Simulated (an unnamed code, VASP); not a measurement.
**Sn in two plane-wave programs**

Wanted: the spread between two codes on one cell, functional and k mesh. The cell is taken from a series of runs on this material, whose earlier steps may have relaxed, scaled, displaced or heated it; both programs get it as it stands.

Main program and level: unnamed code; plane waves, with VASP 6.6.1 beside it; PBEsol.

## Step 1: Starting point

Symmetry: R-3m, No. 166, trigonal system. The conventional cell has a = 4.532 Å, b = 4.532 Å, c = 11.456 Å, α = 90.00°, β = 90.00°, γ = 120.00°. Nearest to Sn lie 4 Sn at 2.80 to 2.82 Å.

## Step 2: unnamed code: zone-centre phonons, PBEsol

The unnamed code runs on its PAW soft_1 files.

Second derivatives magnify differences that forces hide, and they need a tight electronic threshold.

input.yaml

```yaml
crystal:
  lattice:
    - [0.0684302754, 3.2727041324, 3.2727041324]
    - [3.2727041324, 0.0684302754, 3.2727041324]
    - [3.2727041324, 3.2727041324, 0.0684302754]
  atoms:
    - { symbol: Sn, position: [0.5017339869, 0.5017339869, 0.5017339869] }
    - { symbol: Sn, position: [0.7482660131, 0.7482660131, 0.7482660131] }
kpoints:
  mp_grid: { grid: [12, 12, 12], shift: [0.5, 0.5, 0.5] }
hamiltonian:
  xc: pbesol
  pseudopotentials: { kind: paw, paw: { folder: soft_1 }, xc_functional: pbe }
scf:
  occupations: { method: gaussian, width: 0.015 }
output:
  eigenvalues: true
phonons:
  method: dfpt
```

Started as:

```
$ dft run input.yaml --threads 4 --pin off --max-ram 10240MiB --backend cpu --events-out ev --progress --plain --runs-dir out
```

Numbers of over 12 decimals in the logs are rounded to 6 here.

Output:

```text
Engine: dft, x86_64-unknown-linux-gnu
Pseudopotentials: kind: paw
Pseudopotential: Sn, paw, valence charge 14, recommended cutoff 420 eV (normal), soft_1/Sn.paw
Functional definition: PBEsol
  exchange = pbesol_x
  correlation = pbesol_c
Crystal: 2 atoms, lattice volume = 67.907 Å³
Basis set: ecut = 420 eV, 1315 PW (Γ), exchange–correlation on 64×64×64 points (8 copies of the dense FFT grid, shifted against one another)
Bands: 18, of which v1, the nominal top of the filled ones, is band 14 counted from 1 (13 counted from 0)
Symmetry: 12 space group operations
k-points: 468 of 1728 (irreducible under 2 space group operations, time reversal used)
Non-local potential: Sn, projectors of the file, l = 0: 2, l = 1: 2, l = 2: 2, l = 3: 1
PAW form: soft (Blöchl's): semilocal exchange-correlation on the pseudo side does not see the compensation charge
PAW frozen core: Sn, regenerated for the run's functional, and the local potential with it (the file was generated under x = pbe(κ = 0.804, μ = 0.219515), c = pbe(β = 0.066725))
PAW one-centre angular grid: Sn, 590 points (default); XC on 64 Gauss nodes
Initial density: superposition of atomic densities (chi_scale 0.1, normalization cell)
Initial wavefunctions: pseudopotential atomic-orbital guess
Functional: x = pbesol(κ = 0.804, μ = 0.123457), c = pbesol(β = 0.046)
SCF iter   1: F=—  HF=-11899.703017 eV  |F-HF|=—  |Δ(HF+E_count)|=         —  Δρ=2.21e-2  dr2=3.48e-1  ethr=3.10e-3  ⟨swp⟩=6.0  Hψ=46941  notcnv=0
preconditioner: auto → none  [insulator: Δε(μ)=0.019 eV  Ē_g=19.973 eV  σ=0.015 eV  W_gap=0.63  n_scr=14 (ndim 8)  ℏωp=23.8 eV  f_vac=0.005  D(μ)=0.28/eV (n_scr^D=0)  ε∞_Penn≈2.4]
SCF iter   2: F=—  HF=-11899.636811 eV  |F-HF|=—  |Δ(HF+E_count)|=   6.62e-2  Δρ=9.93e-3  dr2=6.32e-2  ethr=1.24e-3  ⟨swp⟩=2.0  Hψ=14019  notcnv=0
SCF iter   3: F=—  HF=-11899.629652 eV  |F-HF|=—  |Δ(HF+E_count)|=   7.16e-3  Δρ=1.05e-3  dr2=5.83e-4  ethr=2.26e-4  ⟨swp⟩=2.5  Hψ=12196  notcnv=0
SCF iter   4: F=—  HF=-11899.629749 eV  |F-HF|=—  |Δ(HF+E_count)|=   9.68e-5  Δρ=4.26e-4  dr2=5.87e-5  ethr=2.08e-6  ⟨swp⟩=2.0  Hψ=16852  notcnv=0
SCF iter   5: F=—  HF=-11899.629756 eV  |F-HF|=—  |Δ(HF+E_count)|=   6.40e-6  Δρ=8.72e-5  dr2=2.82e-6  ethr=2.10e-7  ⟨swp⟩=2.5  Hψ=14873  notcnv=0
SCF iter   6: F=—  HF=-11899.629756 eV  |F-HF|=—  |Δ(HF+E_count)|=   5.88e-7  Δρ=1.30e-5  dr2=1.33e-7  ethr=1.01e-8  ⟨swp⟩=2.0  Hψ=14883  notcnv=0
SCF iter   7: F=—  HF=-11899.629756 eV  |F-HF|=—  |Δ(HF+E_count)|=   1.80e-8  Δρ=2.27e-6  dr2=2.52e-9  ethr=4.75e-10  ⟨swp⟩=2.0  Hψ=14974  notcnv=0
SCF iter   8: F=—  HF=-11899.629756 eV  |F-HF|=—  |Δ(HF+E_count)|=   5.19e-9  Δρ=3.82e-7  dr2=7.51e-11  ethr=9.01e-12  ⟨swp⟩=3.0  Hψ=15916  notcnv=0
SCF iter   9: F=-11899.629756 eV  HF=-11899.629756 eV  |F-HF|=0.00e0  |Δ(HF+E_count)|=  2.00e-11  Δρ=6.42e-8  dr2=1.29e-12  ethr=1.00e-12  ⟨swp⟩=6.9  Hψ=39119  notcnv=0
SCF 1 converged in 9 iterations: F = -11899.629756 eV  dr2 = 1.29e-12
  greatest PAW one-centre occupation: 0.991 electrons in one spin orbital (limit 2), on the Sn atom at site 1 (counted from 0), in its partial waves of l = 2
DFPT response loops at Γ: preconditioner auto → Kerker (q_TF=auto, 2.354 Å⁻¹) (partly filled bands, converged f_vac=0.080); β = 1.00, the filter's whole step (`scf.mixing.beta` (0.50) is not read by the response loops under this deck's `scf.mixing.preconditioner`; to damp them name `kerker` or `kerker_dos`, under which they read `scf.mixing.beta`, and type it under 1.00, their step now; both keys bind the ground state too); Broyden in place of MSR1
SCF converged after 9 iterations
Free energy (F): -11899.629756 eV
Harris-Foulkes:  -11899.629756 eV  (|F-HF|=0.00e0)
Internal energy: -11899.629723 eV  (E = F + TS)
E sigma→0 (E₀):  -11899.629740 eV
Entropy (-TS):   -0.000033 eV (-0.016 meV/atom)
Fermi energy:    7.889175 eV
--- Per-component energies (eV) ---
  E_band       = -247.853417
  E_kinetic    = 337.559124
  E_local      = -2613.893793  (includes V_loc(G=0)·N_el)
  E_nonlocal   = 293.938666
  E_hartree    = 1272.037884
  E_xc         = -249.273070
  E_vxc        = -160.726488  (∫ρ·V_xc dr)
  E_paw        = -8592.762385  (= ΣΔE_a)
  E_vpaw       = -648.807298  (= ΣTr[D̂ρ^β])
  E_aug_tail   = 0.000575  (compensation charges beyond the density's cutoff)
  E_ewald      = -2347.806405
  E_core_change = 0.569679  (= ΣΔE_core)
  E_smearing   = -0.000033  (= −TS)
  E_closure    = -0.000000  (closes the sum)
  Σ components = -11899.629756   (vs F -11899.629756, Δ=0.00e0)
--- Band table (eV; the first three rows and the last of 468) ---
  k-point 0: bands = [... 10 lower, -2.8471, 6.7252, 7.9532, 7.9532, 8.0209, 9.9159, 10.0743, 10.0743]
  k-point 1: bands = [... 10 lower, -2.7566, 5.9348, 7.3735, 7.8718, 8.5269, 10.1746, 10.1925, 10.5160]
  k-point 2: bands = [... 10 lower, -2.5317, 4.7736, 6.9219, 7.5748, 8.4946, 10.5150, 10.6840, 11.3728]
  k-point 467: bands = [... 10 lower, -1.1760, 1.4883, 6.3569, 6.6780, 7.8831, 10.9200, 11.0708, 13.3584]
--- Phonons (Γ-DFPT): 1 representative perturbation + reference, on 468 of 1728 k-points (Σ response iterations 3) ---
  k mesh reduced under 2 symmetry operations, with k and −k counted as one. Each operation leaves every solved perturbation unchanged. A smaller set is not used because it would not reduce the number of displacements times k-points to solve
  ASR residual: 1.801e-5 → 0.000e0 eV/Å²; symmetrization residual: 1.531e-12 eV/Å²
  ASR residual per site (eV/Å²): 1.80e-5 1.80e-5
  Γ frequencies (cm⁻¹): 0.00 0.00 0.00 187.56 189.32 189.32
  non-analytic LO–TO correction: not included (Born effective charges unavailable; polar crystals: no LO–TO splitting at Γ)
```

Run time: 14 s. Hardware: 4 threads of Intel Xeon Platinum 8581C at 2.30GHz (Emerald Rapids), shared host; peak memory 1.8 GiB.

(Continued in part 2 of 3.)

[Lines on the potential files, build, host, timing and source positions are cut from VASP's logs without a mark.]

[Logs are printed without paths, hosts, clocks, repeated set-up lines and the standing remarks that a program may print on its own settings, such as how far it seeks lower states.]

[Hosts, paths, dates, database ids (printed as entryN), source tags and the programs' standing remarks are cut or masked in the printed files.]

[VASP runs that did not converge can be left out without a line of their own.]
